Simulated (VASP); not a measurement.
# Relaxed cell of BaSn2: a test of cutoff and mesh, part 2 of 2

Aim: test the relaxed volume of BaSn2 against cutoff and mesh. The starting structure is a measured crystal structure from the Crystallography Open Database. The first relaxation on each setting starts from this cell expanded by 3 % in volume.

VASP 6.6.1.

Results so far: reference 34.63 Å³ an atom; a cutoff of 240 eV 34.19 Å³ an atom; a 5×5×4 mesh 34.55 Å³ an atom.

## Step 5: Relaxation with a cutoff of 600 eV

Level of this step: PBEsol; plane waves and PAW (Ba_sv, Sn_d) (VASP).

Against step 2 the input has ENCUT = 600.

File INCAR:

```
SYSTEM = BaSn2
PREC = Accurate
ENCUT = 600
EDIFF = 1E-06
NELM = 100
ISMEAR = 1
SIGMA = 0.15
LREAL = .FALSE.
ALGO = Normal
GGA = PS
NBANDS = 25
LORBIT = 11
LWAVE = .FALSE.
LCHARG = .FALSE.
KPAR = 2
IBRION = 2
NSW = 50
ISIF = 3
EDIFFG = -0.004
```

File POSCAR:

```
BaSn2
1.0
    4.6980624016      0.0000000000      0.0000000000
   -2.3490312008      4.0686413883      0.0000000000
    0.0000000000      0.0000000000      5.6009144624
Ba Sn
1 2
Direct
    0.0000000000      0.0000000000      0.5000000000
    0.3333333333      0.6666666667      0.1030600000
    0.6666666667      0.3333333333      0.8969400000
```

File KPOINTS:

```
Automatic mesh
0
Gamma
10 10 6
0 0 0
```

The projector-augmented-wave data sets are Ba_sv and Sn_d (PBE family, release 64).

Run with:

```bash
$ mpirun -np 2 vasp_std
```

Log:

```text
[... set-up lines as in an earlier step ...]
 entering main loop
       N       E                     dE             d eps       ncg     rms          rms(c)
DAV:   1     0.372126578601E+03    0.37213E+03   -0.20519E+04  3611   0.209E+03
DAV:   2     0.348063508513E+02   -0.33732E+03   -0.33065E+03  3688   0.493E+02
DAV:   3    -0.107987498336E+02   -0.45605E+02   -0.44917E+02  5131   0.171E+02
DAV:   4    -0.125411355989E+02   -0.17424E+01   -0.17393E+01  4655   0.338E+01
[...]
DAV:   9    -0.124848934098E+02   -0.84843E-04   -0.90508E-04  4601   0.210E-01    0.455E-02
DAV:  10    -0.124849222906E+02   -0.28881E-04   -0.92458E-05  5190   0.658E-02    0.106E-02
DAV:  11    -0.124849228621E+02   -0.57153E-06   -0.59526E-06  3588   0.152E-02
   1 F= -.12484923E+02 E0= -.12484996E+02  d E =-.124849E+02
[... from here on, the cycles between the ionic steps are left out ...]
   2 F= -.12494057E+02 E0= -.12494142E+02  d E =-.913418E-02
   3 F= -.12494252E+02 E0= -.12494328E+02  d E =-.932953E-02
   4 F= -.12495492E+02 E0= -.12495590E+02  d E =-.123966E-02
   5 F= -.12496535E+02 E0= -.12496687E+02  d E =-.228242E-02
   6 F= -.12496680E+02 E0= -.12496864E+02  d E =-.242760E-02
   7 F= -.12496684E+02 E0= -.12496874E+02  d E =-.243147E-02
   8 F= -.12496683E+02 E0= -.12496877E+02  d E =-.243056E-02
   9 F= -.12496688E+02 E0= -.12496876E+02  d E =-.540516E-05
  10 F= -.12496690E+02 E0= -.12496870E+02  d E =-.691415E-05
[...]
reached required accuracy - stopping structural energy minimisation
```

The job ended after 6.9 min (2 MPI ranks of AMD EPYC 9R14 (Zen 4), shared host; peak memory 0.8 GiB).

OUTCAR, selected parts (step 5):

```text
  Total       -0.0063646     -0.0063646      0.0054488     -0.0000000      0.0000000      0.0000000
  in kB       -0.0981738     -0.0981738      0.0840476     -0.0000000      0.0000000      0.0000000
  external PRESSURE =      -0.0374333 kB  Pullay stress =       0.0000000 kB

 POSITION                                       TOTAL-FORCE (eV/Angst)
 -----------------------------------------------------------------------------------
     -2.34364      4.05931      2.72948         0.000000     -0.000000      0.000000
     -0.00000      2.70621      0.56912        -0.000000     -0.000000     -0.003171
      2.34364      1.35310      4.88983         0.000000      0.000000      0.003171
 -----------------------------------------------------------------------------------
    total drift:                                0.000000     -0.000000      0.000000

  FREE ENERGIE OF THE ION-ELECTRON SYSTEM (eV)
  ---------------------------------------------------
  free  energy   TOTEN  =       -12.4966898649 eV

  energy  without entropy=      -12.4972316431  energy(sigma->0) =      -12.49687046

[... 2 parts as in an earlier step ...]

[... 2 further parts left out ...]
[key lines of the parts left out:]
E-fermi :   5.2078
```

With a cutoff of 600 eV the cell ends at 34.623 Å³ an atom, -0.01 % from the reference.

## Step 6: Relaxation with a 12×12×10 mesh

Against step 2 the input has a 12×12×10 mesh.

Changes to INCAR since step 5:

```diff
@@ -2,3 +2,3 @@
 PREC = Accurate
-ENCUT = 600
+ENCUT = 450
 EDIFF = 1E-06
```

POSCAR is that of step 5.

File KPOINTS:

```
Automatic mesh
0
Gamma
12 12 10
0 0 0
```

Run with:

```bash
$ mpirun -np 2 vasp_std
```

Log:

```text
[... set-up lines as in an earlier step ...]
 entering main loop
       N       E                     dE             d eps       ncg     rms          rms(c)
DAV:   1     0.338566943344E+03    0.33857E+03   -0.17684E+04  8173   0.176E+03
DAV:   2     0.275340808056E+02   -0.31103E+03   -0.30493E+03  8412   0.436E+02
DAV:   3    -0.111853906052E+02   -0.38719E+02   -0.38404E+02 11840   0.156E+02
DAV:   4    -0.125601929261E+02   -0.13748E+01   -0.13729E+01 10559   0.301E+01
[...]
DAV:   9    -0.124828220189E+02   -0.98841E-04   -0.93588E-04 10011   0.216E-01    0.477E-02
DAV:  10    -0.124828519203E+02   -0.29901E-04   -0.10560E-04 11541   0.713E-02    0.114E-02
DAV:  11    -0.124828524995E+02   -0.57925E-06   -0.67558E-06  7984   0.163E-02
   1 F= -.12482852E+02 E0= -.12482948E+02  d E =-.124829E+02
[... from here on, the cycles between the ionic steps are left out ...]
   2 F= -.12491508E+02 E0= -.12491562E+02  d E =-.865560E-02
   3 F= -.12491710E+02 E0= -.12491766E+02  d E =-.885731E-02
   4 F= -.12492899E+02 E0= -.12492978E+02  d E =-.118905E-02
   5 F= -.12493998E+02 E0= -.12494118E+02  d E =-.228790E-02
   6 F= -.12494152E+02 E0= -.12494291E+02  d E =-.244266E-02
[...]
reached required accuracy - stopping structural energy minimisation
```

Run time: 6.6 min. Hardware: 2 MPI ranks; peak memory 0.87 GiB; 13 min of CPU time.

From OUTCAR (step 6):

```text
  Total        0.0041153      0.0041153     -0.0110365      0.0000000      0.0000000     -0.0000000
  in kB        0.0634334      0.0634334     -0.1701183      0.0000000      0.0000000     -0.0000000
  external PRESSURE =      -0.0144172 kB  Pullay stress =       0.0000000 kB

 POSITION                                       TOTAL-FORCE (eV/Angst)
 -----------------------------------------------------------------------------------
     -0.00000      0.00000      2.73241         0.000000      0.000000      0.000000
     -0.00000      2.70571      0.57021         0.000000     -0.000000     -0.001182
      2.34321      1.35285      4.89462        -0.000000      0.000000      0.001182
 -----------------------------------------------------------------------------------
    total drift:                                0.000000     -0.000000     -0.000000

  FREE ENERGIE OF THE ION-ELECTRON SYSTEM (eV)
  ---------------------------------------------------
  free  energy   TOTEN  =       -12.4941524714 eV

  energy  without entropy=      -12.4945683044  energy(sigma->0) =      -12.49429108

[... 1 part as in an earlier step ...]

[... 3 further parts left out ...]
[key lines of the parts left out:]
E-fermi :   5.1947
```

With a 12×12×10 mesh the cell ends at 34.647 Å³ an atom, +0.06 % from the reference.

## Step 7: All runs side by side

| run | volume (Å³/atom) | change (%) | pressure left (GPa) | core minutes |
| --- | --- | --- | --- | --- |
| reference | 34.625 | - | 0.0 | 10.7 |
| a cutoff of 240 eV | 34.188 | -1.26 | -0.01 | 5.6 |
| a 5×5×4 mesh | 34.547 | -0.23 | 0.01 | 4.67 |
| a cutoff of 600 eV | 34.623 | -0.01 | 0.0 | 13.8 |
| a 12×12×10 mesh | 34.647 | 0.06 | 0.0 | 13.1 |

Core minutes are wall time times ranks, summed over the relaxations behind a row (those for a bulk modulus apart), on shared hosts.

## Step 8: What came out

```json
{
 "volume of the reference": "34.63 Å³/atom",
 "volume against the reference, a cutoff of 240 eV": "-1.26 %",
 "volume against the reference, a 5×5×4 mesh": "-0.23 %",
 "volume against the reference, a cutoff of 600 eV": "-0.01 %",
 "volume against the reference, a 12×12×10 mesh": "+0.06 %"
}
```

What this shows: The volume moves most with a cutoff of 240 eV: -1.26 % against the reference (450 eV, 10×10×6 mesh). On finer settings it changes by -0.01 % with a cutoff of 600 eV and +0.06 % with a 12×12×10 mesh. The axes move most with a 5×5×4 mesh: a by +0.6 % and c by -1.4 %, which partly cancels in the volume. A cell that shrinks at the lower cutoff is the usual mark of Pulay stress, the error that a plane-wave basis makes when it is kept while the volume changes. Further runs on this material are not shown.

[Lines on the potential files, build, host, timing and source positions are cut from VASP's logs without a mark.]

[Logs are printed without paths, hosts, clocks, repeated set-up lines and the standing remarks that a program may print on its own settings, such as how far it seeks lower states.]

[Hosts, paths, dates, database ids (printed as entryN), source tags and the programs' standing remarks are cut or masked in the printed files.]
